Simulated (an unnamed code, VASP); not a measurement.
## One calculation of BiB2P, two programs

```
B P Bi
1.0
     3.52697    0.00000    0.00000
     0.00000    3.52697    0.00000
     0.00000    0.00000    5.14041
B P Bi
2 1 1
Direct
  0.50000 0.00000 0.77286
  0.00000 0.50000 0.22714
  0.00000 0.00000 0.00000
  0.50000 0.50000 0.50000
```

Alike in both runs: task single point; functional PBE; k mesh 6 × 6 × 4; occupations gaussian, width 0.1 eV; no spin polarisation.

|  | VASP | unnamed code |
| --- | --- | --- |
| version | VASP 6.6.1 | unnamed code |
| potentials or method | VASP PAW PBE potentials, release 64 (B, P, Bi_d) | scalar-relativistic, plane waves, PAW |
| plane-wave cutoff (eV) | 520 | 420 |
| valence electrons in the cell | 26 | 26 |

```tsv
	VASP	unnamed code	unnamed code less VASP
gap on the k mesh at the Fermi level (eV)	0.58	0.58	+0.006
least direct gap on the mesh (eV)	0.76	0.76	+0.003
pressure (GPa)	0.3	0.5	+0.12
largest component of the traceless stress (GPa)	1.87	1.87	-0.007
rms of the force components (eV/Å)	0.768	0.769	+0.0012
```

Atom by atom the forces differ by 0.001 eV/Å (rms over components).

Caveats: spin-orbit coupling is left out, which as a rule narrows the gap of such compounds by several tenths of an eV; forces of over 1 eV/Å show positions far from the minimum, so gaps and moduli don't describe the material at rest. A k mesh can miss the band edges.
